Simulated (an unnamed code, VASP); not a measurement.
# Cross-check of FeP between VASP and the unnamed code, part 2 of 3

One calculation is typed for both programs; each brings its own data sets and cutoff. How far apart do they land? The cell is taken from a series of VASP runs on this material, whose earlier steps may have relaxed, scaled or displaced it; both programs get it as it stands.

VASP 6.6.1 and the unnamed code.

So far: The structure; VASP: single point, PBEsol.

## 3. The unnamed code: single point, PBEsol

Level of this step: the unnamed code beside VASP: Kohn-Sham DFT, plane waves, PBEsol (unnamed code).

The unnamed code runs on its default PAW (the set named soft_2) files.

The same cell, functional, mesh and smearing now go to the unnamed code, which takes its cutoff from its data sets.

File input.yaml:

```yaml
crystal:
  lattice:
    - [5.187, 0.0, 0.0]
    - [0.0, 3.093, 0.0]
    - [0.0, 0.0, 5.793]
  atoms:
    - { symbol: Fe, position: [0.495, 0.75, 0.3], spin: 3.0 }
    - { symbol: Fe, position: [0.505, 0.25, 0.7], spin: -3.0 }
    - { symbol: Fe, position: [0.005, 0.25, 0.8], spin: 3.0 }
    - { symbol: Fe, position: [0.995, 0.75, 0.2], spin: -3.0 }
    - { symbol: P, position: [0.31, 0.75, 0.93] }
    - { symbol: P, position: [0.69, 0.25, 0.07] }
    - { symbol: P, position: [0.19, 0.25, 0.43] }
    - { symbol: P, position: [0.81, 0.75, 0.57] }
hamiltonian:
  xc: pbesol
  pseudopotentials: { kind: paw }
magnetization:
  spin_polarized: true
kpoints:
  mp_grid: { grid: [6, 10, 6] }
scf:
  occupations: { method: methfessel_paxton, width: 0.15 }
  n_extra_bands: 14
output:
  forces: true
  stress: true
  eigenvalues: true
```

Launch:

```console
$ dft run input.yaml --threads 4 --pin off --max-ram 9216MiB --backend cpu --events-out ev --progress --plain --runs-dir out
```

Numbers of over 12 decimals in the logs are rounded to 6 here.

What it wrote:

```text
scf.n_extra_bands = 14 over 42 filled bands (N_el = 84.0): the run solves 56 bands
Engine: dft, aarch64-unknown-linux-gnu
Pseudopotentials: kind: paw
Pseudopotential: Fe, paw, valence charge 16, recommended cutoff 420 eV (normal), Fe.paw
Pseudopotential: P, paw, valence charge 5, recommended cutoff 420 eV (normal), P.paw
Functional definition: PBEsol
  exchange = pbesol_x
  correlation = pbesol_c
Crystal: 8 atoms, lattice volume = 92.939 Å³
Basis set: ecut = 420 eV, 1817 PW (Γ), exchange–correlation on 72×48×80 points (8 copies of the dense FFT grid, shifted against one another)
Bands: 56, of which v1, the nominal top of the filled ones, is band 42 counted from 1 (41 counted from 0)
Symmetry: 4 space group operations
Space group: Pmn21 (ITA 31), of the structure as read, at distance tolerance 4.5e-5 Å
Magnetic group: BNS 62.445 (UNI 543), of the structure as read, at distance tolerance 4.5e-5 Å
k-points: 96 of 360 (time reversal used)
Non-local potential: Fe, projectors of the file, l = 0: 3, l = 1: 2, l = 2: 3, l = 3: 1
Non-local potential: P, projectors of the file, l = 0: 2, l = 1: 2, l = 2: 2
PAW form: soft (Blöchl's): semilocal exchange-correlation on the pseudo side does not see the compensation charge
PAW frozen core: Fe, regenerated for the run's functional, and the local potential with it (the file was generated under x = pbe(κ = 0.804, μ = 0.219515), c = pbe(β = 0.066725))
PAW frozen core: P, regenerated for the run's functional, and the local potential with it (the file was generated under x = pbe(κ = 0.804, μ = 0.219515), c = pbe(β = 0.066725))
PAW one-centre angular grid: Fe, 590 points (default); XC on 64 Gauss nodes
PAW one-centre angular grid: P, 110 points (default); XC on 64 Gauss nodes
Initial density: superposition of atomic densities (chi_scale 0.1, normalization cell)
Starting moments: Σ|m| = 12 μB on 4 of 8 sites
Starting magnetic order: antiferromagnet; an inversion exchanges its spin sublattices: spin-degenerate at every k-point
Initial wavefunctions: pseudopotential atomic-orbital guess
Functional: x = pbesol(κ = 0.804, μ = 0.123457), c = pbesol(β = 0.046)
SCF iter   1: F=—  HF=-20760.122893 eV  |F-HF|=—  |Δ(HF+E_count)|=         —  Δρ=1.35e-1 (↑1.35e-1 ↓1.35e-1)  dr2=5.81e0  dr2_m=1.32e1  M=0.000 μB ∫|m|=5.395 μB  β_m=0.30  ethr=3.10e-3  ⟨swp⟩=6.5  Hψ=42455  notcnv=0  defer=15
Mixer restart at iter 1: flushing history
preconditioner: auto → Kerker (q_TF=auto, 2.683 Å⁻¹)  [metal: Δε(μ)=0.016 eV  Ē_g=7.993 eV  σ=0.150 eV  W_gap=0.06  n_scr=38 (ndim 8)  ℏωp=27.8 eV  f_vac=0.000  D(μ)=1.96/eV (n_scr^D=8)]
spin=Collinear: Kerker preconditioning applied to the charge; magnetization (m = ρ↑ − ρ↓) channel mixes plain (no charge-response kernel on spin).
SCF iter   2: F=—  HF=-20757.099999 eV  |F-HF|=—  |Δ(HF+E_count)|=    3.02e0  Δρ=9.07e-2 (↑9.07e-2 ↓9.07e-2)  dr2=8.91e-1  dr2_m=6.69e0  M=0.000 μB ∫|m|=5.273 μB  β_m=0.55  ethr=3.10e-3  ⟨swp⟩=2.4  Hψ=17766  notcnv=0  defer=912
SCF iter   3: F=—  HF=-20761.669387 eV  |F-HF|=—  |Δ(HF+E_count)|=    4.57e0  Δρ=5.18e-2 (↑5.18e-2 ↓5.18e-2)  dr2=6.29e-1  dr2_m=2.02e0  M=0.000 μB ∫|m|=3.993 μB  β_m=0.65  ethr=1.06e-3  ⟨swp⟩=3.0  Hψ=21512  notcnv=0  defer=912
SCF iter   4: F=—  HF=-20761.498542 eV  |F-HF|=—  |Δ(HF+E_count)|=   1.71e-1  Δρ=1.07e-2 (↑1.07e-2 ↓1.07e-2)  dr2=5.13e-1  dr2_m=1.43e-2  M=-0.000 μB ∫|m|=3.072 μB  β_m=0.75  ethr=7.49e-4  ⟨swp⟩=2.1  Hψ=19179  notcnv=0  defer=962
SCF iter   5: F=—  HF=-20761.370502 eV  |F-HF|=—  |Δ(HF+E_count)|=   1.28e-1  Δρ=1.05e-2 (↑1.05e-2 ↓1.05e-2)  dr2=2.94e-1  dr2_m=5.39e-3  M=0.000 μB ∫|m|=2.869 μB  β_m=0.87  ethr=6.11e-4  ⟨swp⟩=2.0  Hψ=16438  notcnv=0  defer=962
SCF iter   6: F=—  HF=-20761.461864 eV  |F-HF|=—  |Δ(HF+E_count)|=   9.14e-2  Δρ=4.53e-3 (↑4.53e-3 ↓4.52e-3)  dr2=6.11e-2  dr2_m=2.59e-4  M=-0.000 μB ∫|m|=2.984 μB  β_m=0.94  ethr=3.51e-4  ⟨swp⟩=2.0  Hψ=14543  notcnv=0  defer=996
SCF iter   7: F=—  HF=-20761.480670 eV  |F-HF|=—  |Δ(HF+E_count)|=   1.88e-2  Δρ=1.51e-3 (↑1.47e-3 ↓1.51e-3)  dr2=6.07e-3  dr2_m=2.99e-4  M=-0.000 μB ∫|m|=3.029 μB  β_m=0.97  ethr=7.27e-5  ⟨swp⟩=2.0  Hψ=14961  notcnv=0  defer=996
SCF iter   8: F=—  HF=-20761.481400 eV  |F-HF|=—  |Δ(HF+E_count)|=   7.31e-4  Δρ=5.24e-4 (↑5.24e-4 ↓1.98e-4)  dr2=2.71e-4  dr2_m=5.87e-5  M=-0.000 μB ∫|m|=3.024 μB  β_m=0.79  ethr=7.22e-6  ⟨swp⟩=2.2  Hψ=14288  notcnv=0  defer=996
SCF iter   9: F=—  HF=-20761.481399 eV  |F-HF|=—  |Δ(HF+E_count)|=   1.02e-6  Δρ=1.99e-4 (↑7.13e-5 ↓1.99e-4)  dr2=1.46e-5  dr2_m=1.42e-5  M=0.000 μB ∫|m|=3.022 μB  β_m=0.75  ethr=3.23e-7  ⟨swp⟩=2.1  Hψ=16009  notcnv=0  defer=996
SCF iter  10: F=—  HF=-20761.468504 eV  |F-HF|=—  |Δ(HF+E_count)|=         —  Δρ=5.92e-4 (↑5.57e-4 ↓5.92e-4)  dr2=1.65e-4  dr2_m=1.34e-4  M=0.000 μB ∫|m|=3.034 μB  β_m=0.75  ethr=1.74e-8  ⟨swp⟩=2.3  Hψ=17063  notcnv=0  defer=996
Mixer restart at iter 10: flushing history
iteration 10: the input's own smearing fills from here on; a Gaussian of 0.15 eV has filled iterations ahead of it
SCF iter  11: F=—  HF=-20761.468471 eV  |F-HF|=—  |Δ(HF+E_count)|=   3.32e-5  S|Δr|=    0.00e0  Δρ=4.45e-4 (↑4.45e-4 ↓1.44e-4)  dr2=1.68e-4  dr2_m=5.30e-5  M=-0.000 μB ∫|m|=3.041 μB  β_m=0.87  ethr=1.74e-8  ⟨swp⟩=2.0  Hψ=17913  notcnv=0  defer=996
SCF iter  12: F=—  HF=-20761.468793 eV  |F-HF|=—  |Δ(HF+E_count)|=   3.23e-4  S|Δr|=    0.00e0  Δρ=1.47e-3 (↑1.17e-3 ↓1.47e-3)  dr2=6.70e-3  dr2_m=2.79e-5  M=0.002 μB ∫|m|=3.046 μB  β_m=0.56  ethr=1.74e-8  ⟨swp⟩=3.0  Hψ=20703  notcnv=0  defer=996  recentre
SCF iter  13: F=—  HF=-20761.468497 eV  |F-HF|=—  |Δ(HF+E_count)|=   2.97e-4  S|Δr|=    0.00e0  Δρ=4.37e-4 (↑4.37e-4 ↓1.74e-4)  dr2=3.35e-4  dr2_m=1.84e-5  M=-0.000 μB ∫|m|=3.048 μB  β_m=0.53  ethr=1.74e-8  ⟨swp⟩=3.0  Hψ=20669  notcnv=0  defer=996
SCF iter  14: F=—  HF=-20761.468497 eV  |F-HF|=—  |Δ(HF+E_count)|=   6.59e-7  S|Δr|=    0.00e0  Δρ=2.17e-4 (↑1.77e-4 ↓2.17e-4)  dr2=9.17e-5  dr2_m=7.66e-6  M=0.000 μB ∫|m|=3.054 μB  β_m=0.44  ethr=1.74e-8  ⟨swp⟩=2.0  Hψ=17732  notcnv=0  defer=996
SCF iter  15: F=—  HF=-20761.468487 eV  |F-HF|=—  |Δ(HF+E_count)|=   1.03e-5  S|Δr|=    0.00e0  Δρ=6.05e-5 (↑5.94e-5 ↓6.05e-5)  dr2=8.55e-7  dr2_m=2.46e-6  M=0.000 μB ∫|m|=3.059 μB  β_m=0.72  ethr=1.74e-8  ⟨swp⟩=2.0  Hψ=16974  notcnv=0  defer=996
SCF iter  16: F=—  HF=-20761.468489 eV  |F-HF|=—  |Δ(HF+E_count)|=   1.48e-6  S|Δr|=    0.00e0  Δρ=1.43e-5 (↑1.14e-5 ↓1.43e-5)  dr2=1.26e-7  dr2_m=9.23e-8  M=0.000 μB ∫|m|=3.063 μB  β_m=0.81  ethr=1.02e-9  ⟨swp⟩=2.0  Hψ=17837  notcnv=0  defer=996
SCF iter  17: F=-20761.468489 eV  HF=-20761.468489 eV  |F-HF|=1.03e-9  |Δ(HF+E_count)|=   5.94e-8  S|Δr|=    0.00e0  Δρ=2.47e-6 (↑2.47e-6 ↓2.11e-6)  dr2=5.20e-9  dr2_m=1.59e-9  M=-0.000 μB ∫|m|=3.063 μB  ethr=1.19e-10  ⟨swp⟩=10.0  Hψ=40256  notcnv=0
SCF 1 converged in 17 iterations: F = -20761.468489 eV  dr2 = 5.20e-9
  greatest PAW one-centre occupation: 1.001 electrons in one spin orbital (limit 2), on the Fe atom at site 3 (counted from 0), in its partial waves of l = 1
this state was not tested for a lower state beside it, because cold or Methfessel-Paxton smearing, or corrected tetrahedra, fill the levels in a way that the test cannot read (fill_not_monotonic; see scf.lower_state_search)
SCF converged after 17 iterations
Magnetization: -0.0000 μB (42.0000 up, 42.0000 down)
Absolute magnetization: 3.0629 μB (∫|ρ↑−ρ↓|, with the PAW one-centre terms)
Spin contamination: 0.9334 ħ² per cell (⟨S²⟩ above its minimum at these occupations)
Per-site moments (μB) at R_I (Å): [(0.689662, 0.933024), (-0.689662, 0.933024), (0.689662, 0.933024), (-0.689662, 0.933024), (3.7425272722305935e-5, 0.933024), (-3.7376350926052244e-5, 0.933024), (3.7425272722413834e-5, 0.933024), (-3.7376350925902624e-5, 0.933024)]
Free energy (F): -20761.468489 eV
Harris-Foulkes:  -20761.468489 eV  (|F-HF|=1.03e-9)
Internal energy: -20761.477434 eV  (E = F + TS)
E sigma→0 (E₀):  -20761.470725 eV
Entropy (-TS):   0.008945 eV (1.118 meV/atom)
Fermi energy:    16.060220 eV
--- Per-component energies (eV) ---
  E_band       = -830.560325
  E_kinetic    = 1721.158468
  E_local      = -10562.562548  (includes V_loc(G=0)·N_el)
  E_nonlocal   = 994.780524
  E_hartree    = 4546.374347
  E_xc         = -726.436937
  E_vxc        = -867.157175  (∫ρ·V_xc dr)
  E_paw        = -7548.967917  (= ΣΔE_a)
  E_vpaw       = -1209.531871  (= ΣTr[D̂ρ^β])
  E_aug_tail   = 0.003460  (compensation charges beyond the density's cutoff)
  E_ewald      = -9186.728022
  E_core_change = 0.901191  (= ΣΔE_core)
  E_smearing   = 0.008945  (= −TS)
  E_closure    = -0.000000  (closes the sum)
  Σ components = -20761.468489   (vs F -20761.468489, Δ=0.00e0)
--- Forces (eV/Å), atoms counted from 1 ---
  atom   1  Fe     0.19574724     0.00000000    -0.21750511
  atom   2  Fe    -0.19574746     0.00000000     0.21750617
  atom   3  Fe    -0.19574724     0.00000000    -0.21750511
  atom   4  Fe     0.19574746     0.00000000     0.21750617
  atom   5  P     -0.16106067     0.00000000     0.14139705
  atom   6  P      0.16105804     0.00000000    -0.14139526
  atom   7  P      0.16106067     0.00000000     0.14139705
  atom   8  P     -0.16105804     0.00000000    -0.14139526
  max |Σ_I F_I| component: 5.67e-6 eV/Å
--- Stress (GPa, compression-positive) ---
      -12.693200       0.000000       0.000000
        0.000000     -11.958237       0.000000
        0.000000       0.000000     -13.130257
  P = ⅓ Tr σ = -12.5939 GPa (-125.939 kbar)
--- Band table (eV; the first three rows and the last of 192) ---
  k-point 0 ↑: bands = [... 38 lower, 15.1584, 15.4971, 15.5256, 15.9078, 15.9524, 16.6247, 17.7339, 17.8275, ... 10 higher]
  k-point 1 ↑: bands = [... 38 lower, 15.0766, 15.5175, 15.7218, 15.8495, 16.1817, 16.6901, 17.6706, 17.8885, ... 10 higher]
  k-point 2 ↑: bands = [... 38 lower, 15.1565, 15.5677, 15.6287, 15.7141, 16.8696, 16.8768, 17.4231, 18.1094, ... 10 higher]
  k-point 95 ↓: bands = [... 38 lower, 15.4569, 15.4569, 15.5660, 15.5660, 16.5421, 16.5421, 18.2049, 18.2049, ... 10 higher]
```

The job ended after 45 s (4 threads of Arm Neoverse V2, shared host; peak memory 0.98 GiB).

The run ends at a pressure of -12.59 GPa, with forces up to 0.29 eV/Å.

## 4. Comparison

Known differences besides the potentials themselves: the data sets hold 84 valence electrons in the unnamed code (default PAW (the set named soft_2) files) and 52 in VASP; the cutoff is 420 eV in the unnamed code and 400 eV in VASP; the unnamed code makes its cores anew for this functional, VASP keeps those of its PBE data sets; VASP leaves aspherical gradient terms in its spheres out (LASPH is not set), the unnamed code keeps them; site moments are counted in spheres of each program's own size. Total energies have different zeros and are not compared.

The two programs side by side:

```tsv
quantity	unnamed code	VASP	difference
pressure (GPa)	-12.59	-12.33	-0.26
pressure without the unnamed code's Pulay correction (GPa)	-12.67	-12.33	-0.33
moment on Fe1 (μB)	0.69	0.71	-0.02
moment on Fe2 (μB)	-0.69	-0.71	+0.02
moment on Fe3 (μB)	0.69	0.71	-0.02
moment on Fe4 (μB)	-0.69	-0.71	+0.02
```

Forces (eV/Å; atoms numbered as in POSCAR):

```tsv
atom	unnamed code x, y, z	VASP x, y, z
Fe1	0.196, 0.000, -0.218	0.178, 0.000, -0.214
Fe2	-0.196, 0.000, 0.218	-0.178, 0.000, 0.214
Fe3	-0.196, 0.000, -0.218	-0.178, 0.000, -0.214
Fe4	0.196, 0.000, 0.218	0.178, 0.000, 0.214
P5	-0.161, 0.000, 0.141	-0.162, 0.000, 0.147
P6	0.161, 0.000, -0.141	0.162, 0.000, -0.147
P7	0.161, 0.000, 0.141	0.162, 0.000, 0.147
P8	-0.161, 0.000, -0.141	-0.162, 0.000, -0.147
```

The forces differ by 7.8 meV/Å r.m.s., which is 5.4 % of the r.m.s. force of 0.14 eV/Å (both taken over all components). The unnamed code's pressure holds a Pulay correction of 0.07 GPa; VASP's holds none.

## 5. VASP: single point, r2SCAN

A single point gives forces, pressure and levels at one fixed geometry, so differences don't come from the geometry; what else differs is listed under the comparison.

File INCAR:

```
SYSTEM = FeP
PREC = Accurate
ENCUT = 400
EDIFF = 1E-06
NELM = 150
ISMEAR = 1
SIGMA = 0.15
LREAL = .FALSE.
ALGO = Normal
METAGGA = R2SCAN
LASPH = .TRUE.
NBANDS = 38
ISPIN = 2
MAGMOM = 3 -3 3 -3 0 0 0 0
LMAXMIX = 4
LORBIT = 11
LWAVE = .FALSE.
LCHARG = .FALSE.
KPAR = 4
```

File POSCAR:

```
FeP
1.0
    5.1870000000      0.0000000000      0.0000000000
    0.0000000000      3.0930000000      0.0000000000
    0.0000000000      0.0000000000      5.7930000000
Fe P
4 4
Direct
    0.4950000000      0.7500000000      0.3000000000
    0.5050000000      0.2500000000      0.7000000000
    0.0050000000      0.2500000000      0.8000000000
    0.9950000000      0.7500000000      0.2000000000
    0.3100000000      0.7500000000      0.9300000000
    0.6900000000      0.2500000000      0.0700000000
    0.1900000000      0.2500000000      0.4300000000
    0.8100000000      0.7500000000      0.5700000000
```

File KPOINTS:

```
Automatic mesh
0
Gamma
6 10 6
0 0 0
```

The projector-augmented-wave data sets are Fe and P (PBE family, release 64).

Launch:

```console
$ mpirun -np 4 vasp_std
```

What it wrote:

```text
[banner, memory and clock lines left out]
running    4 mpi-ranks, on    1 nodes
[...]
[... a notice as in an earlier step ...]

 LDA part: xc-table for (None), standard interpolation
 POSCAR, INCAR and KPOINTS ok, starting setup
[...]
entering main loop
       N       E                     dE             d eps       ncg     rms          rms(c)
DAV:   1     0.344634540805E+03    0.34463E+03   -0.18854E+04 14592   0.130E+03
DAV:   2    -0.697929551177E+02   -0.41443E+03   -0.39429E+03 14592   0.346E+02
DAV:   3    -0.107826354052E+03   -0.38033E+02   -0.35903E+02 17142   0.120E+02
DAV:   4    -0.109956782530E+03   -0.21304E+01   -0.21036E+01 19766   0.279E+01
[...]
DAV:  14    -0.969248377995E+02   -0.44314E-05   -0.62360E-05 22818   0.752E-02    0.437E-02
DAV:  15    -0.969248453732E+02   -0.75737E-05   -0.25584E-05 20800   0.424E-02    0.194E-02
DAV:  16    -0.969248444286E+02    0.94461E-06   -0.74934E-06 18108   0.333E-02
   1 F= -.96924844E+02 E0= -.96925611E+02  d E =0.230030E-02  mag=    -0.0000
```

From OUTCAR (step 5):

```text
  Total       -2.1606992     -2.3867815     -3.4555662      0.0000000      0.0000000      0.0000000
  in kB      -37.2481920    -41.1456143    -59.5703432      0.0000000      0.0000000      0.0000000
  external PRESSURE =     -45.9880499 kB  Pullay stress =       0.0000000 kB

 POSITION                                       TOTAL-FORCE (eV/Angst)
 -----------------------------------------------------------------------------------
      2.56756      2.31975      1.73790         0.177954     -0.000000     -0.202691
      2.61944      0.77325      4.05510        -0.177954      0.000000      0.202691
      0.02594      0.77325      4.63440        -0.177954      0.000000     -0.202691
      5.16106      2.31975      1.15860         0.177954     -0.000000      0.202691
      1.60797      2.31975      5.38749        -0.225041     -0.000000      0.116279
      3.57903      0.77325      0.40551         0.225041     -0.000000     -0.116279
      0.98553      0.77325      2.49099         0.225041      0.000000      0.116279
      4.20147      2.31975      3.30201        -0.225041     -0.000000     -0.116279
 -----------------------------------------------------------------------------------
    total drift:                                0.000000     -0.000000     -0.000000

  FREE ENERGIE OF THE ION-ELECTRON SYSTEM (eV)
  ---------------------------------------------------
  free  energy   TOTEN  =       -96.9248444286 eV

  energy  without entropy=      -96.9271447237  energy(sigma->0) =      -96.92561119

 magnetization (x)
# of ion       s       p       d       tot
------------------------------------------
    1        0.021   0.022   1.304   1.347
    2       -0.021  -0.022  -1.304  -1.347
    3        0.021   0.022   1.304   1.347
    4       -0.021  -0.022  -1.304  -1.347
    5        0.004  -0.005   0.000  -0.001
    6       -0.004   0.005   0.000   0.001
    7        0.004  -0.005   0.000  -0.001
    8       -0.004   0.005   0.000   0.001
--------------------------------------------------
tot          0.000   0.000   0.000   0.000

[... 2 parts as in an earlier step ...]

[... 1 further part left out ...]
[key lines of the parts left out:]
E-fermi :   9.1148
```

The run ends at a pressure of -4.60 GPa, with forces up to 0.27 eV/Å.

## 6. The unnamed code: single point, r2SCAN

The same cell, functional, mesh and smearing now go to the unnamed code, which takes its cutoff from its data sets.

The cell is taken from a series of VASP runs on this material, whose earlier steps may have relaxed, scaled or displaced it; both programs get it as it stands.

input.yaml, as its differences from that of step 3:

```diff
@@ -15,3 +15,3 @@
 hamiltonian:
-  xc: pbesol
+  xc: r2scan
   pseudopotentials: { kind: paw }
```

Launch:

```console
$ dft run input.yaml --threads 4 --pin off --max-ram 9216MiB --backend cpu --events-out ev --progress --plain --runs-dir out
```

What it wrote:

```text
[...]
Crystal: 8 atoms, lattice volume = 92.939 Å³
Basis set: ecut = 500 eV, 2349 PW (Γ), exchange–correlation on 160×96×180 points (64 copies of the dense FFT grid, shifted against one another)
Bands: 56, of which v1, the nominal top of the filled ones, is band 42 counted from 1 (41 counted from 0)
Symmetry: 4 space group operations
[...]
k-point 1 ↑: bands = [... 38 lower, 15.1897, 15.4997, 15.6485, 15.7750, 16.2682, 17.2979, 18.1161, 18.1710, ... 10 higher]
  k-point 2 ↑: bands = [... 38 lower, 15.2599, 15.5356, 15.6470, 15.6541, 16.9632, 17.4449, 17.8937, 18.3703, ... 10 higher]
  k-point 95 ↓: bands = [... 38 lower, 15.4759, 15.4759, 15.7659, 15.7659, 17.5065, 17.5065, 18.2634, 18.2634, ... 10 higher]
[key lines of the parts left out:]
SCF converged after 24 iterations
Magnetization: -0.0000 μB (42.0000 up, 42.0000 down)
Free energy (F): -20983.766820 eV
Fermi energy:    16.187498 eV
P = ⅓ Tr σ = -4.4156 GPa (-44.156 kbar)
```

Wall time 2 min (4 threads); peak memory 1.3 GiB; 8 min of CPU time.

The run ends at a pressure of -4.42 GPa, with forces up to 0.27 eV/Å.

## 7. Comparison

What differs besides the data sets and the points named for the pairs above, as far as they apply: VASP keeps PBE cores, the unnamed code makes them for the functional; the cutoff is 500 eV in the unnamed code and 400 eV in VASP. Total energies have different zeros and are not compared.

Compared:

```tsv
quantity	unnamed code	VASP	difference
pressure (GPa)	-4.42	-4.60	+0.18
pressure without the unnamed code's Pulay correction (GPa)	-4.53	-4.60	+0.06
moment on Fe1 (μB)	1.30	1.35	-0.04
moment on Fe2 (μB)	-1.30	-1.35	+0.04
moment on Fe3 (μB)	1.30	1.35	-0.04
moment on Fe4 (μB)	-1.30	-1.35	+0.04
```

Forces (eV/Å; atoms numbered as in POSCAR):

```tsv
atom	unnamed code x, y, z	VASP x, y, z
Fe1	0.183, 0.000, -0.195	0.178, 0.000, -0.203
Fe2	-0.183, 0.000, 0.195	-0.178, 0.000, 0.203
Fe3	-0.183, 0.000, -0.195	-0.178, 0.000, -0.203
Fe4	0.183, 0.000, 0.195	0.178, 0.000, 0.203
P5	-0.220, 0.000, 0.115	-0.225, 0.000, 0.116
P6	0.220, 0.000, -0.115	0.225, 0.000, -0.116
P7	0.220, 0.000, 0.115	0.225, 0.000, 0.116
P8	-0.220, 0.000, -0.115	-0.225, 0.000, -0.116
```

The forces differ by 4.2 meV/Å r.m.s., which is 2.8 % of the r.m.s. force of 0.15 eV/Å (both taken over all components). The unnamed code's pressure holds a Pulay correction of 0.12 GPa; VASP's holds none.

(Part 2 of 3 ends here.)

[Lines on the potential files, build, host, timing and source positions are cut from VASP's logs without a mark.]

[Logs are printed without paths, hosts, clocks, repeated set-up lines and the standing remarks that a program may print on its own settings, such as how far it seeks lower states.]

[Hosts, paths, dates, database ids (printed as entryN), source tags and the programs' standing remarks are cut or masked in the printed files.]
